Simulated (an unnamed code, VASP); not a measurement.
# Se (Selenium): VASP beside the unnamed code, part 2 of 3

Aim: how closely do two programs agree when they are given the same cell, functional and k mesh? The structure shown comes from an earlier run, which isn't shown and may have moved the atoms alone.

VASP 6.6.1 and the unnamed code.

So far: Starting point; the unnamed code: elastic constants, LDA, pair 1.

### Step 3. VASP: elastic constants, LDA, pair 1

Level of this step: LDA; plane waves and PAW (Se) (VASP).

The same cell, functional (in two slightly different forms), mesh and smearing now go to VASP, with its own data sets.

Lines of VASP's logs that name or quote its potential files are left out.

File INCAR:

```
SYSTEM = Se
PREC = Accurate
ENCUT = 500
EDIFF = 1E-08
NELM = 120
ISMEAR = 0
SIGMA = 0.02
LREAL = .FALSE.
ALGO = Normal
GGA = PW92
NBANDS = 15
LORBIT = 11
LWAVE = .FALSE.
LCHARG = .FALSE.
ISIF = 3
IBRION = 6
NFREE = 2
POTIM = 0.015
NSW = 1
LASPH = .TRUE.
GGA_COMPAT = .FALSE.
EFERMI = MIDGAP
KPAR = 2
KBLOWUP = .FALSE.
```

File POSCAR:

```
Se
1.0
    3.9557111517      0.0000000000      0.0000000000
   -1.9778555758      3.4257463474      0.0000000000
    0.0000000000      0.0000000000      5.1124517625
Se
3
Direct
    0.2547795932      1.0000000000      0.3333333333
    0.0000000000      0.2547795932      0.6666666667
    0.7452204068      0.7452204068      0.0000000000
```

File KPOINTS:

```
Automatic mesh
0
Gamma
6 6 4
0 0 0
```

The projector-augmented-wave data sets are Se (LDA family, release 64).

Command:

```console
$ mpirun -np 2 vasp_std
```

Numbers of over 12 decimals in the logs are rounded to 6 here.

The log of the run:

```text
[banner, memory and clock lines left out]
running    2 mpi-ranks, on    1 nodes
 distrk:  each k-point on    1 cores,    2 groups
 distr:  one band on    1 cores,    1 groups

 POSCAR found type information on POSCAR Se
 POSCAR found :  1 types and       3 ions
|                                                                             |
|               ----> ADVICE to this user running VASP <----                  |
|                                                                             |
|     You enforced a specific xc type in the INCAR file but a different       |
|     [... a line on the potential file left out ...]
|     I HOPE YOU KNOW WHAT YOU ARE DOING!                                     |
|                                                                             |

 LDA part: xc-table for (Slater(with rela. corr.)+PW92), standard interpolation
 POSCAR, INCAR and KPOINTS ok, starting setup
 FFT: planning ... GRIDC
 FFT: planning ... GRID_SOFT
 FFT: planning ... GRID
 WAVECAR not read
 WARNING: random wavefunctions but no delay for mixing, default for NELMDL
 entering main loop
       N       E                     dE             d eps       ncg     rms          rms(c)
DAV:   1     0.788838267690E+02    0.78884E+02   -0.72380E+03   720   0.982E+02
DAV:   2    -0.751783702192E+01   -0.86402E+02   -0.82206E+02   994   0.161E+02
DAV:   3    -0.125217155750E+02   -0.50039E+01   -0.49820E+01   839   0.445E+01
DAV:   4    -0.125553914160E+02   -0.33676E-01   -0.33669E-01   965   0.431E+00
DAV:   5    -0.125555992167E+02   -0.20780E-03   -0.20779E-03   895   0.325E-01    0.764E+00
DAV:   6    -0.124914218571E+02    0.64177E-01   -0.30686E-02   895   0.113E+00    0.467E+00
DAV:   7    -0.124679936379E+02    0.23428E-01   -0.59262E-02   811   0.150E+00    0.185E-01
DAV:   8    -0.124671100908E+02    0.88355E-03   -0.84803E-03   839   0.589E-01    0.111E-01
DAV:   9    -0.124671348126E+02   -0.24722E-04   -0.23913E-04  1000   0.107E-01    0.308E-02
DAV:  10    -0.124671286133E+02    0.61992E-05   -0.27367E-05   888   0.350E-02    0.647E-03
DAV:  11    -0.124671290833E+02   -0.46995E-06   -0.55156E-06   951   0.137E-02    0.337E-03
DAV:  12    -0.124671288276E+02    0.25570E-06   -0.76589E-07   860   0.552E-03    0.115E-03
DAV:  13    -0.124671288088E+02    0.18796E-07   -0.13119E-07   923   0.207E-03    0.319E-04
DAV:  14    -0.124671288076E+02    0.11490E-08   -0.22052E-08   658   0.950E-04
   1 F= -.12467129E+02 E0= -.12467129E+02  d E =-.260945E-27
[... from here on, the cycles between the ionic steps are left out ...]
   2 F= -.12463689E+02 E0= -.12463689E+02  d E =-.231962E-32
   3 F= -.12461742E+02 E0= -.12461742E+02  d E =-.109345E-18
  10 F= -.12463489E+02 E0= -.12463489E+02  d E =-.406469E-24
  11 F= -.12463585E+02 E0= -.12463585E+02  d E =-.102165E-24
  12 F= -.12463542E+02 E0= -.12463542E+02  d E =-.321399E-24
  13 F= -.12463542E+02 E0= -.12463542E+02  d E =-.321536E-24
  14 F= -.12466961E+02 E0= -.12466961E+02  d E =-.119397E-27
  15 F= -.12466162E+02 E0= -.12466162E+02  d E =-.100418E-26
  16 F= -.12466719E+02 E0= -.12466719E+02  d E =-.205356E-25
  17 F= -.12466719E+02 E0= -.12466719E+02  d E =-.205753E-25
  18 F= -.12466279E+02 E0= -.12466279E+02  d E =-.472859E-25
 Finite differences progress:
  Degree of freedom:   9/  9
  Displacement:        1/  2
  Total:              17/ 18
 bond charge predicted
       N       E                     dE             d eps       ncg     rms          rms(c)
DAV:   1    -0.124653698880E+02    0.90871E-03   -0.39170E-01  2308   0.339E+00    0.273E-01
DAV:   2    -0.124663267845E+02   -0.95690E-03   -0.16731E-02  3078   0.782E-01    0.140E-01
DAV:   3    -0.124662996892E+02    0.27095E-04   -0.45323E-04  2658   0.147E-01    0.661E-02
DAV:   4    -0.124662785723E+02    0.21117E-04   -0.61346E-05  3169   0.468E-02    0.180E-02
DAV:   5    -0.124662766014E+02    0.19709E-05   -0.68167E-06  2938   0.197E-02    0.468E-03
DAV:   6    -0.124662765464E+02    0.55019E-07   -0.96864E-07  2945   0.622E-03    0.243E-03
DAV:   7    -0.124662765204E+02    0.25960E-07   -0.17770E-07  2875   0.253E-03    0.515E-04
DAV:   8    -0.124662765188E+02    0.15719E-08   -0.21902E-08  2208   0.104E-03
  19 F= -.12466277E+02 E0= -.12466277E+02  d E =-.472657E-25
 Finite differences progress:
  Degree of freedom:   9/  9
  Displacement:        2/  2
  Total:              18/ 18
```

OUTCAR, selected parts (step 3):

```text
ion  position               nearest neighbor table
   1  0.255  0.000  0.333-   3 2.44   2 2.44
   2  0.000  0.255  0.667-   3 2.44   1 2.44
   3  0.745  0.745  0.000-   2 2.44   1 2.44

  LATTYP: Found a hexagonal cell.
 ALAT       =     3.9557111517
 C/A-ratio  =     1.2924229213

 Subroutine GETGRP returns: Found  6 space group operations
 (whereof  2 operations were pure point group operations)

The static configuration has the point symmetry C_2 .
 The point group associated with its full space group is D_3 .

 Found     24 irreducible k-points:

   k-points           NKPTS =     24   k-points in BZ     NKDIM =     24   number of bands    NBANDS=     15

   dimension x,y,z NGX =    30 NGY =   30 NGZ =   40
   dimension x,y,z NGXF=    60 NGYF=   60 NGZF=   80

   ENCUT  =  500.0 eV  36.75 Ry    6.06 a.u.   7.21  7.21  9.32*2*pi/ulx,y,z

   NELECT =      18.0000    total number of electrons

 k-points in reciprocal lattice and weights: Automatic mesh
   0.00000000  0.00000000  0.00000000       0.007
   0.16666667  0.00000000  0.00000000       0.042
   0.33333333  0.00000000  0.00000000       0.042
   0.50000000  0.00000000  0.00000000       0.021
   0.16666667  0.16666667  0.00000000       0.042
   0.33333333  0.16666667  0.00000000       0.083
   0.33333333  0.33333333  0.00000000       0.014
   0.00000000  0.00000000  0.25000000       0.014
   0.16666667  0.00000000  0.25000000       0.042
[...]
0.33333333  0.16666667  0.50000000       0.083
   0.33333333  0.33333333  0.50000000       0.014

 average (electrostatic) potential at core
       1 -60.7932       2 -60.7725       3 -60.8138

 E-fermi :   4.5790

 k-point     1 :       0.0000    0.0000    0.0000
  band No.  band energies     occupation
    ...
      5       0.9707      2.00000
      6       0.9742      2.00000
      7       2.4263      2.00000
      8       2.4330      2.00000
      9       3.7212      2.00000
     10       5.7198      0.00000
     11       5.7715      0.00000
     12       6.4010      0.00000
     13      10.5786      0.00000
     14      10.6171      0.00000
    ...

 k-point     2 :       0.1667    0.0000    0.0000
  band No.  band energies     occupation
    ...
      5       0.2481      2.00000
      6       0.7193      2.00000
      7       2.8008      2.00000
      8       3.2416      2.00000
      9       3.5726      2.00000
     10       5.5547      0.00000
     11       5.6955      0.00000
     12       6.3813      0.00000
     13      10.0353      0.00000
     14      10.5787      0.00000
    ...

 k-point     3 :       0.3333    0.0000    0.0000
  band No.  band energies     occupation
    ...
      5      -0.5481      2.00000
      6       0.2294      2.00000
      7       1.6876      2.00000
      8       3.0555      2.00000
      9       3.4581      2.00000
     10       5.6530      0.00000
     11       5.8762      0.00000
     12       7.7514      0.00000
     13       8.8179      0.00000
     14      11.6223      0.00000
    ...

  Total        0.0595713      0.0584855      0.1107503      0.0440815      0.0008262      0.1145180
  in kB        1.3776483      1.3525379      2.5612166      1.0194320      0.0191068      2.6483487
  external PRESSURE =       1.7638009 kB  Pullay stress =       0.0000000 kB

  energy-cutoff  :      500.00
  volume of cell :       69.28
      direct lattice vectors                 reciprocal lattice vectors
     3.955711152  0.000000000  0.000000000     0.252799045  0.145953596  0.000000000
    -1.977855576  3.425746347  0.000000000     0.000000000  0.291907193  0.000000000
     0.000000000  0.000000000  5.112451763     0.000000000  0.000000000  0.195600868

 POSITION                                       TOTAL-FORCE (eV/Angst)
 -----------------------------------------------------------------------------------
      1.00783      0.00000      1.68915         0.027735      0.009792      0.113590
     -0.50392      0.87281      3.40830        -0.005388      0.018187     -0.055706
      1.47394      2.55294      0.00000        -0.022347     -0.027979     -0.057884
 -----------------------------------------------------------------------------------
    total drift:                                0.000074      0.000015     -0.000180

  FREE ENERGIE OF THE ION-ELECTRON SYSTEM (eV)
  ---------------------------------------------------
  free  energy   TOTEN  =       -12.4662765188 eV

  energy  without entropy=      -12.4662765188  energy(sigma->0) =      -12.46627652

  SYMMETRIZED ELASTIC MODULI (kBar)
 Direction    XX          YY          ZZ          XY          YZ          ZX
 --------------------------------------------------------------------------------
 XX         906.0594    333.4535    692.5545      0.0000    324.6532      0.0000
 YY         333.4535    906.0594    692.5545      0.0000   -324.6532     -0.0000
 ZZ         692.5545    692.5545   1560.6697      0.0000     -0.0000      0.0000
 XY           0.0000      0.0000      0.0000    286.3030     -0.0000    324.6532
 YZ         324.6532   -324.6532     -0.0000     -0.0000    737.5217      0.0000
 ZX           0.0000     -0.0000      0.0000    324.6532      0.0000    737.5217
 --------------------------------------------------------------------------------

 Eigenvectors and eigenvalues of the dynamical matrix
 ----------------------------------------------------

   1 f  =    6.012367 THz    37.776814 2PiTHz  200.550963 cm-1    24.865139 meV
             X         Y         Z           dx          dy          dz
      1.007834  0.000000  1.704151    -0.067789    0.112631    0.681211
     -0.503917  0.872810  3.408301     0.131435    0.002376   -0.695628
      1.473938  2.552936  0.000000    -0.063660   -0.115030    0.014417

   2 f  =    6.012367 THz    37.776814 2PiTHz  200.550963 cm-1    24.865139 meV
             X         Y         Z           dx          dy          dz
      1.007834  0.000000  1.704151     0.112646    0.067780    0.409944
     -0.503917  0.872810  3.408301     0.002391   -0.131444    0.384974
      1.473938  2.552936  0.000000    -0.115015    0.063651   -0.794918

   3 f  =    5.392066 THz    33.879350 2PiTHz  179.859961 cm-1    22.299783 meV
             X         Y         Z           dx          dy          dz
      1.007834  0.000000  1.704151    -0.577350   -0.000000    0.000000
     -0.503917  0.872810  3.408301     0.288675   -0.500000   -0.000000
      1.473938  2.552936  0.000000     0.288675    0.500000   -0.000000

   4 f  =    4.094009 THz    25.723415 2PiTHz  136.561429 cm-1    16.931452 meV
             X         Y         Z           dx          dy          dz
      1.007834  0.000000  1.704151     0.238931   -0.508994    0.168278
     -0.503917  0.872810  3.408301    -0.560244    0.047309   -0.152587
      1.473938  2.552936  0.000000     0.321115    0.461264   -0.015691

   5 f  =    4.094009 THz    25.723415 2PiTHz  136.561429 cm-1    16.931452 meV
             X         Y         Z           dx          dy          dz
      1.007834  0.000000  1.704151    -0.508713   -0.239063    0.079036
     -0.503917  0.872810  3.408301     0.047590    0.560112    0.106215
      1.473938  2.552936  0.000000     0.461544   -0.321247   -0.185251

   6 f  =    4.002820 THz    25.150462 2PiTHz  133.519717 cm-1    16.554328 meV
             X         Y         Z           dx          dy          dz
      1.007834  0.000000  1.704151     0.000000   -0.577350   -0.000028
     -0.503917  0.872810  3.408301     0.500000    0.288675   -0.000028
      1.473938  2.552936  0.000000    -0.500000    0.288675   -0.000028

   7 f/i=    0.000191 THz     0.001199 2PiTHz    0.006365 cm-1     0.000789 meV
             X         Y         Z           dx          dy          dz
      1.007834  0.000000  1.704151     0.000000   -0.000028    0.577350
     -0.503917  0.872810  3.408301     0.000024    0.000014    0.577350
      1.473938  2.552936  0.000000    -0.000024    0.000014    0.577350

   8 f/i=    0.001103 THz     0.006933 2PiTHz    0.036808 cm-1     0.004564 meV
             X         Y         Z           dx          dy          dz
      1.007834  0.000000  1.704151    -0.271100   -0.509649   -0.000055
     -0.503917  0.872810  3.408301    -0.270881   -0.509786    0.000053
      1.473938  2.552936  0.000000    -0.271109   -0.509907    0.000002

   9 f/i=    0.001103 THz     0.006933 2PiTHz    0.036808 cm-1     0.004564 meV
             X         Y         Z           dx          dy          dz
      1.007834  0.000000  1.704151    -0.509912    0.270960    0.000029
     -0.503917  0.872810  3.408301    -0.509775    0.271179    0.000033
      1.473938  2.552936  0.000000    -0.509654    0.270951   -0.000062

 ELASTIC MODULI CONTR FROM IONIC RELAXATION (kBar)
 Direction    XX          YY          ZZ          XY          YZ          ZX
 --------------------------------------------------------------------------------
 XX        -399.6205   -174.5392   -335.0209     -0.0000   -162.3336     -0.0000
 YY        -174.5392   -399.6205   -335.0209     -0.0000    162.3336      0.0000
 ZZ        -335.0209   -335.0209   -390.9678     -0.0000      0.0000     -0.0000
 XY          -0.0000     -0.0000     -0.0000   -112.5407      0.0000   -162.3336
 YZ        -162.3336    162.3336      0.0000      0.0000   -280.1435     -0.0000
 ZX          -0.0000      0.0000     -0.0000   -162.3336     -0.0000   -280.1436
 --------------------------------------------------------------------------------

 TOTAL ELASTIC MODULI (kBar)
 Direction    XX          YY          ZZ          XY          YZ          ZX
 --------------------------------------------------------------------------------
 XX         506.4388    158.9142    357.5336      0.0000    162.3196      0.0000
 YY         158.9142    506.4388    357.5336      0.0000   -162.3196     -0.0000
 ZZ         357.5336    357.5336   1169.7019      0.0000      0.0000     -0.0000
 XY           0.0000      0.0000      0.0000    173.7623     -0.0000    162.3196
 YZ         162.3196   -162.3196      0.0000     -0.0000    457.3782      0.0000
 ZX           0.0000     -0.0000     -0.0000    162.3196      0.0000    457.3781
 --------------------------------------------------------------------------------

 total charge
# of ion       s       p       d       tot
------------------------------------------
    1        1.531   2.143   0.060   3.733
    2        1.531   2.143   0.060   3.733
    3        1.531   2.143   0.060   3.733
--------------------------------------------------
tot          4.592   6.428   0.179  11.200

[... 3 further parts left out ...]
```

CONTCAR:

```
Se
   1.00000000000000
     3.9557111517000001    0.0000000000000000    0.0000000000000000
    -1.9778555758000000    3.4257463474000001    0.0000000000000000
     0.0000000000000000    0.0000000000000000    5.1124517625000001
  Se
     3
Direct
     0.2547795931999986    0.0000000000000000    0.3303993202869012
     0.0000000000000000    0.2547795931999985    0.6666666667000030
     0.7452204068000015    0.7452204068000015    0.0000000000000000
```

The last energy, forces, stress and levels in OUTCAR belong to the last displaced cell, not to the cell of POSCAR.

Levels, forces or a CONTCAR printed for this step are those of its last displaced cell, not of the structure at rest.

### Step 4. Differences

Known differences besides the potentials themselves: the data sets hold 48 valence electrons in the unnamed code (on its default PAW (the set named soft_2) files) and 18 in VASP; the cutoff is 420 eV in the unnamed code and 500 eV in VASP; VASP's log shows a relativistic correction to its local exchange, the unnamed code's none; VASP takes each elastic constant from one size of strain, the unnamed code from those that its log lists. Total energies have different zeros and are not compared.

Compared:

| quantity | unnamed code | VASP | difference |
| --- | --- | --- | --- |
| C11 (GPa) | 50.0 | 50.6 | -1.26 % |
| C22 (GPa) | 50.0 | 50.6 | -1.26 % |
| C33 (GPa) | 116.8 | 117.0 | -0.13 % |
| C12 (GPa) | 15.7 | 15.9 | -1.27 % |
| C13 (GPa) | 35.2 | 35.8 | -1.46 % |
| C23 (GPa) | 35.2 | 35.8 | -1.46 % |
| C44 (GPa) | 45.7 | 45.7 | -0.04 % |
| C55 (GPa) | 45.7 | 45.7 | -0.04 % |
| C66 (GPa) | 17.2 | 17.4 | -1.28 % |

(Continued in part 3 of 3.)

[Lines on the potential files, build, host, timing and source positions are cut from VASP's logs without a mark.]

[Logs are printed without paths, hosts, clocks, repeated set-up lines and the standing remarks that a program may print on its own settings, such as how far it seeks lower states.]

[Hosts, paths, dates, database ids (printed as entryN), source tags and the programs' standing remarks are cut or masked in the printed files.]

[VASP runs that did not converge can be left out without a line of their own.]
